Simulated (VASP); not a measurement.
# KMnF3 (Pm-3m) in VASP: single point with r2SCAN

Aim: the single point of KMnF3 with r2SCAN.

All numbers are computed with VASP 6.6.1; they aren't measurements. Logs are shortened: lines on timing, memory, paths and dates and some standing lists are left out, and cuts for length are marked.

## (1) The cell of the first run

It takes space group Pm-3m (No. 221, cubic). Conventional cell: a = 4.270 Å, b = 4.270 Å, c = 4.270 Å, α = 90.00°, β = 90.00°, γ = 90.00°. Within 4.0 Å of K (site symmetry m-3m) lie 12 F at 3.02 Å and 8 Mn at 3.70 Å. Within 2.8 Å of Mn (site symmetry m-3m) lie 6 F at 2.13 Å. Within 2.8 Å of F (site symmetry 4/mmm) lie 2 Mn at 2.13 Å.

## (2) Single point, r2SCAN, collinear spin, ferromagnetic start (15.57 Å³/atom)

File POSCAR:

```
KMnF3
1.0
    4.2695823024      0.0000000000      0.0000000000
    0.0000000000      4.2695823024      0.0000000000
    0.0000000000      0.0000000000      4.2695823024
K Mn F
1 1 3
Direct
    0.5000000000      0.5000000000      0.5000000000
    0.0000000000      0.0000000000      0.0000000000
    0.5000000000      0.0000000000      0.0000000000
    0.0000000000      0.5000000000      0.0000000000
    0.0000000000      0.0000000000      0.5000000000
```

File INCAR.step1:

```
ALGO     = Normal         # electronic algorithm
EDIFF    = 1E-4           # SCF threshold, eV
ENCUT    = 520            # plane-wave cutoff, eV
GGA      = PE             # functional
ISMEAR   = 0              # smearing method
ISPIN    = 2              # spin polarisation
LASPH    = True           # aspherical terms in the spheres
LCHARG   = False          # write CHGCAR
LMAXMIX  = 4              # l up to which the mixer works
LREAL    = False          # projectors in reciprocal space
LWAVE    = True           # write WAVECAR
MAGMOM   = 0 4.65 0 0 0   # initial moments
NBANDS   = 34             # bands
NELM     = 150            # most SCF steps
PREC     = Accurate       # precision mode
SIGMA    = 0.02           # smearing width, eV
```

File INCAR.step2:

```
ALGO     = Normal         # electronic algorithm
EDIFF    = 1E-7           # SCF threshold, eV
ENCUT    = 520            # plane-wave cutoff, eV
ISIF     = 2              # what is computed and relaxed
ISMEAR   = 0              # smearing method
ISPIN    = 2              # spin polarisation
ISTART   = 1            
LASPH    = True           # aspherical terms in the spheres
LCHARG   = False          # write CHGCAR
LMAXMIX  = 4              # l up to which the mixer works
LMIXTAU  = True         
LORBIT   = 11             # projections on sites
LREAL    = False          # projectors in reciprocal space
LWAVE    = False          # write WAVECAR
MAGMOM   = 0 4.65 0 0 0   # initial moments
METAGGA  = R2SCAN         # meta-GGA
NBANDS   = 34             # bands
NELM     = 150            # most SCF steps
PREC     = Accurate       # precision mode
SIGMA    = 0.02           # smearing width, eV
```

File KPOINTS:

```
k-points
0
Gamma
  6 6 6
```

Potentials or basis: VASP PAW PBE potentials, release 64 (K_sv, Mn_pv, F).

Started as:

```sh
$ cat potpaw_PBE.64/K_sv/POTCAR potpaw_PBE.64/Mn_pv/POTCAR potpaw_PBE.64/F/POTCAR > POTCAR
$ cp INCAR.step1 INCAR
$ mpirun -np 1 vasp_std > vasp.out
$ cp INCAR.step2 INCAR
$ mpirun -np 1 vasp_std > vasp.out
```

OUTCAR:

```text
EDIFF = 1E-7
   ENCUT = 520
   ISIF = 2
   ISMEAR = 0
   ISPIN = 2
   ISTART = 1
   LASPH = True
   LORBIT = 11
   LREAL = False
   METAGGA = R2SCAN
   NELM = 150
   PREC = Accurate

 ion  position               nearest neighbor table
   1  0.500  0.500  0.500-
   2  0.000  0.000  0.000-   3 2.13   4 2.13   5 2.13   5 2.13   4 2.13   3 2.13
   3  0.500  0.000  0.000-   2 2.13   2 2.13
   4  0.000  0.500  0.000-   2 2.13   2 2.13
   5  0.000  0.000  0.500-   2 2.13   2 2.13

  LATTYP: Found a simple cubic cell.
 ALAT       =     4.2695823024

  Lattice vectors:

 A1 = (   4.2695823024,   0.0000000000,   0.0000000000)
 A2 = (   0.0000000000,   4.2695823024,   0.0000000000)
 A3 = (   0.0000000000,   0.0000000000,   4.2695823024)

Analysis of symmetry for initial positions (statically):
=====================================================================
 Subroutine PRICEL returns:
 Original cell was already a primitive cell.

 Routine SETGRP: Setting up the symmetry group for a
 simple cubic supercell.

 Subroutine GETGRP returns: Found 48 space group operations
 (whereof 48 operations were pure point group operations)
 out of a pool of 48 trial point group operations.

The static configuration has the point symmetry O_h .

Analysis of symmetry for dynamics (positions and initial velocities):
=====================================================================
 Subroutine PRICEL returns:
 Original cell was already a primitive cell.

 Routine SETGRP: Setting up the symmetry group for a
 simple cubic supercell.

 Subroutine GETGRP returns: Found 48 space group operations
 (whereof 48 operations were pure point group operations)
 out of a pool of 48 trial point group operations.

The dynamic configuration has the point symmetry O_h .

Analysis of structural, dynamic, and magnetic symmetry:
=====================================================================
 Subroutine PRICEL returns:
 Original cell was already a primitive cell.

 Routine SETGRP: Setting up the symmetry group for a
 simple cubic supercell.

 Subroutine GETGRP returns: Found 48 space group operations
 (whereof 48 operations were pure point group operations)
 out of a pool of 48 trial point group operations.

The overall configuration has the point symmetry O_h .

 Subroutine INISYM returns: Found 48 space group operations
 (whereof 48 operations are pure point group operations),
 and found     1 'primitive' translations

----------------------------------------------------------------------------------------

                                     Primitive cell

  volume of cell :      77.8316

  direct lattice vectors                    reciprocal lattice vectors
     4.269582302  0.000000000  0.000000000     0.234214949  0.000000000  0.000000000
     0.000000000  4.269582302  0.000000000     0.000000000  0.234214949  0.000000000
     0.000000000  0.000000000  4.269582302     0.000000000  0.000000000  0.234214949

  length of vectors
     4.269582302  4.269582302  4.269582302     0.234214949  0.234214949  0.234214949

  position of ions in fractional coordinates (direct lattice)
     0.500000000  0.500000000  0.500000000
     0.000000000  0.000000000  0.000000000
     0.500000000  0.000000000  0.000000000
     0.000000000  0.500000000  0.000000000
     0.000000000  0.000000000  0.500000000

  ion indices of the primitive-cell ions
   primitive index   ion index
                 1           1
                 2           2
                 3           3
                 4           4
                 5           5

----------------------------------------------------------------------------------------

 KPOINTS: k-points

Automatic generation of k-mesh.
 Grid dimensions read from file:
 generate k-points for:    6    6    6

 Generating k-lattice:

  Cartesian coordinates                     Fractional coordinates (reciprocal lattice)
     0.039035825  0.000000000  0.000000000     0.166666667  0.000000000  0.000000000
     0.000000000  0.039035825  0.000000000     0.000000000  0.166666667  0.000000000
     0.000000000  0.000000000  0.039035825     0.000000000  0.000000000  0.166666667

  Length of vectors
     0.039035825  0.039035825  0.039035825

  Shift w.r.t. Gamma in fractional coordinates (k-lattice)
     0.000000000  0.000000000  0.000000000

 Subroutine IBZKPT returns following result:
 ===========================================

 Found     20 irreducible k-points:

 Following reciprocal coordinates:
            Coordinates               Weight
  0.000000  0.000000  0.000000      1.000000
  0.166667  0.000000  0.000000      6.000000
  0.333333  0.000000  0.000000      6.000000
  0.500000  0.000000  0.000000      3.000000
  0.166667  0.166667  0.000000     12.000000
  0.333333  0.166667  0.000000     24.000000
[... 12 lines left out ...]
  0.500000  0.500000  0.333333      6.000000
  0.500000  0.500000  0.500000      1.000000
   k-points           NKPTS =     20   k-points in BZ     NKDIM =     20   number of bands    NBANDS=     34
   number of dos      NEDOS =    301   number of ions     NIONS =      5
   total plane-waves  NPLWV =  32768
   dimension x,y,z NGX =    32 NGY =   32 NGZ =   32
   dimension x,y,z NGXF=    64 NGYF=   64 NGZF=   64
   ions per type =               1   1   3
   NGX,Y,Z   is equivalent  to a cutoff of  12.46, 12.46, 12.46 a.u.
   NGXF,Y,Z  is equivalent  to a cutoff of  24.92, 24.92, 24.92 a.u.
 SYSTEM =  unknown system
   PREC   = accura    normal or accurate (medium, high low for compatibility)
   ISTART =      1    job   : 0-new  1-cont  2-samecut
   ICHARG =      0    charge: 1-file 2-atom 10-const
   ISPIN  =      2    spin polarized calculation?
   LNONCOLLINEAR =      F non collinear calculations
   LSORBIT =      F    spin-orbit coupling
   LASPH  =      T    aspherical Exc in radial PAW
   ENCUT  =  520.0 eV  38.22 Ry    6.18 a.u.   7.94  7.94  7.94*2*pi/ulx,y,z
   NELM   =    150;   NELMIN=  2; NELMDL=  0     # of ELM steps
   EDIFF  = 0.1E-06   stopping-criterion for ELM
   LREAL  =      F    real-space projection
   EDIFFG = 0.1E-05   stopping-criterion for IOM
   NSW    =      0    number of steps for IOM
   IBRION =     -1    ionic relax: 0-MD 1-quasi-New 2-CG
   NFREE  =      0    steps in history (QN), initial steepest desc. (CG)
   ISIF   =      2    stress and relaxation
   ISYM   =      2    0-nonsym 1-usesym 2-fastsym
   POTIM  = 0.5000    time-step for ionic-motion
   TEBEG  =    0.0;   TEEND  =   0.0 temperature during run
   PSTRESS=    0.0 pullay stress
   NELECT =      43.0000    total number of electrons
   NUPDOWN=      -1.0000    fix difference up-down
   EMIN   =  10.00;   EMAX   =-10.00  energy-range for DOS
   EFERMI =   0.00;   METHOD = LEGACY
   ISMEAR =     0;   SIGMA  =   0.02  broadening in eV -4-tet -1-fermi 0-gaus
   EFERMI_NEDOS =   21; number of points for ismear=-14 and -15
   IALGO  =     38    algorithm
   IMIX   =      4    mixing-type and parameters
     AMIX     =   0.40;   BMIX     =  1.00
     AMIX_MAG =   1.60;   BMIX_MAG =  1.00
  volume/ion in A,a.u.               =      15.57       105.05
  Fermi-wavevector in a.u.,A,eV,Ry     =   1.343318  2.538503 24.551768  1.804504
  Thomas-Fermi vector in A             =   2.471402
   LORBIT       =     11    0 simple, 1 ext, 2 COOP (PROOUT), +10 PAW based schemes
   METAGGA = R2SCAN    functional components
   LHFCALC =     F    Hartree Fock is set to
   AEXX    =    0.0000 exact exchange contribution
   IVDW    =     0    specifies the selected vdW correction
   LEPSILON=     F    determine dielectric tensor
   LRPA    =     F    only Hartree local field effects (RPA)
 spin polarized calculation
 Gauss-broadening in eV      SIGMA  =   0.02
  energy-cutoff  :      520.00
  volume of cell :       77.83
 maximum number of plane-waves:      2176
 NGX is ok and might be reduce to    32
   NGX = 15   NGY = 15   NGZ = 15

 number of electron      42.9999991 magnetization       5.0000014

 Free energy of the ion-electron system (eV)
  ---------------------------------------------------
  ext. energy  EPLUGINS =         0.00000000
  ---------------------------------------------------
  free energy    TOTEN  =       -45.05522518 eV

  energy without entropy =      -45.05522518  energy(sigma->0) =      -45.05522518

 E-fermi :   1.9233     XC(G=0):  -9.6615

 val. band max:        1.8121339904   @ k =   0.5000   0.5000   0.5000
 cond. band min:       3.9611493672   @ k =   0.0000   0.0000   0.0000
 fundamental gap:      2.1490153768
 Fermi energy:         1.9232978091

 spin component 1

 k-point     1 :       0.0000    0.0000    0.0000
  band No.  band energies     occupation
      1     -50.2276      1.00000
      2     -50.2276      1.00000
      3     -50.2276      1.00000
      4     -29.5462      1.00000
      5     -23.3577      1.00000
      6     -23.0031      1.00000
[... 709 lines left out ...]
     32      11.8887      0.00000
     33      11.8887      0.00000
 Fermi energy:         1.9232978091

 spin component 2

 k-point     1 :       0.0000    0.0000    0.0000
  band No.  band energies     occupation
      1     -43.6975      1.00000
      2     -43.6975      1.00000
      3     -43.6975      1.00000
      4     -29.5469      1.00000
      5     -23.2110      1.00000
      6     -22.8529      1.00000
[... 709 lines left out ...]
     32      12.1673      0.00000
     33      12.1673      0.00000
 [bands above 33 left out]

------------------------ aborting loop because EDIFF is reached ----------------------------------------

  FORCE on cell =-STRESS in cart. coord.  units (eV):
  Direction    XX          YY          ZZ          XY          YZ          ZX
  --------------------------------------------------------------------------------------
  -------------------------------------------------------------------------------------
  Total       -1.8120442     -1.8120442     -1.8120442      0.0000000     -0.0000000     -0.0000000
  in kB      -37.3012340    -37.3012340    -37.3012340      0.0000000     -0.0000000     -0.0000000
  external PRESSURE =     -37.3012340 kB  Pullay stress =       0.0000000 kB

 VOLUME and BASIS-vectors are now :
 -----------------------------------------------------------------------------
  energy-cutoff  :      520.00
  volume of cell :       77.83
      direct lattice vectors                 reciprocal lattice vectors
     4.269582302  0.000000000  0.000000000     0.234214949  0.000000000  0.000000000
     0.000000000  4.269582302  0.000000000     0.000000000  0.234214949  0.000000000
     0.000000000  0.000000000  4.269582302     0.000000000  0.000000000  0.234214949

 POSITION                                       TOTAL-FORCE (eV/Angst)
 -----------------------------------------------------------------------------------
      2.13479      2.13479      2.13479         0.000000      0.000000      0.000000
      0.00000      0.00000      0.00000         0.000000      0.000000      0.000000
      2.13479      0.00000      0.00000         0.000000      0.000000      0.000000
      0.00000      2.13479      0.00000         0.000000      0.000000      0.000000
      0.00000      0.00000      2.13479         0.000000      0.000000      0.000000
 -----------------------------------------------------------------------------------
    total drift:                                0.000000      0.000000     -0.000000

  FREE ENERGIE OF THE ION-ELECTRON SYSTEM (eV)
  ---------------------------------------------------
  free  energy   TOTEN  =       -45.0552251788 eV

  energy  without entropy=      -45.0552251788  energy(sigma->0) =      -45.05522518

 total charge

# of ion       s       p       d       tot
------------------------------------------
    1        1.953   5.673   0.014   7.639
    2        0.162   6.135   4.937  11.233
    3        1.735   4.383   0.000   6.118
    4        1.735   4.383   0.000   6.118
    5        1.735   4.383   0.000   6.118
--------------------------------------------------
tot          7.320  24.956   4.951  37.226

 magnetization (x)

# of ion       s       p       d       tot
------------------------------------------
    1       -0.000  -0.000   0.000  -0.000
    2        0.023   0.021   4.590   4.633
    3        0.006   0.050   0.000   0.056
    4        0.006   0.050   0.000   0.056
    5        0.006   0.050   0.000   0.056
--------------------------------------------------
tot          0.041   0.169   4.590   4.800
```

Wall time 2.9 min (1 thread of Intel Xeon Platinum 8375C at 2.90GHz (Ice Lake), shared host); peak memory 0.27 GiB.

What came out:

| Item | Value |
| --- | --- |
| Free energy | -45.0552 eV |
| Pressure | -3.7 GPa |
| Band gap on the k mesh | 2.15 eV (least direct gap 3.63 eV) |
| Net moment | 5.00 μB per cell |
| Site moments | K -0.00; Mn +4.63; F +0.06 μB |
| Valence electrons inside the program's atomic spheres | K 7.64; Mn 11.23; F 6.12 |

Levels at points of the mesh, in eV from the valence-band top:
Spin up:
```
           k point  band 20  band 21  band 22  band 23  band 24  band 25  band 26  band 27  band 28  band 29
(0.00, 0.00, 0.00)    -2.54    -2.54    -2.54    -2.03    -2.03     2.15     6.22     6.22     8.40     8.60
(0.50, 0.00, 0.00)    -2.53    -2.02    -2.01    -2.01    -1.01     4.99     5.32     7.01     8.38     8.38
(0.50, 0.50, 0.00)    -2.01    -2.01    -1.76    -1.61     0.00     6.08     7.20     7.37     7.37     8.79
(0.50, 0.50, 0.50)    -1.74    -1.74    -1.74     0.00     0.00     6.13     6.13     6.13     8.82     9.04
```
Spin down:
| k point | band 17 | band 18 | band 19 | band 20 | band 21 | band 22 |
| --- | --- | --- | --- | --- | --- | --- |
| (0.00, 0.00, 0.00) | -4.58 | -4.58 | -4.58 | 2.89 | 3.17 | 3.17 |
| (0.50, 0.00, 0.00) | -4.88 | -4.68 | -4.68 | 3.25 | 3.64 | 3.64 |
| (0.50, 0.50, 0.00) | -4.97 | -4.97 | -4.27 | 3.63 | 3.63 | 3.95 |
| (0.50, 0.50, 0.50) | -4.26 | -4.26 | -4.26 | 3.99 | 3.99 | 3.99 |

Caveat: the cell stands under tension; the PAW data sets were made with another functional, which shifts forces and pressure a little; a cell with one magnetic atom can't hold antiferromagnetic order, which such compounds often take. A k mesh can miss the band edges.
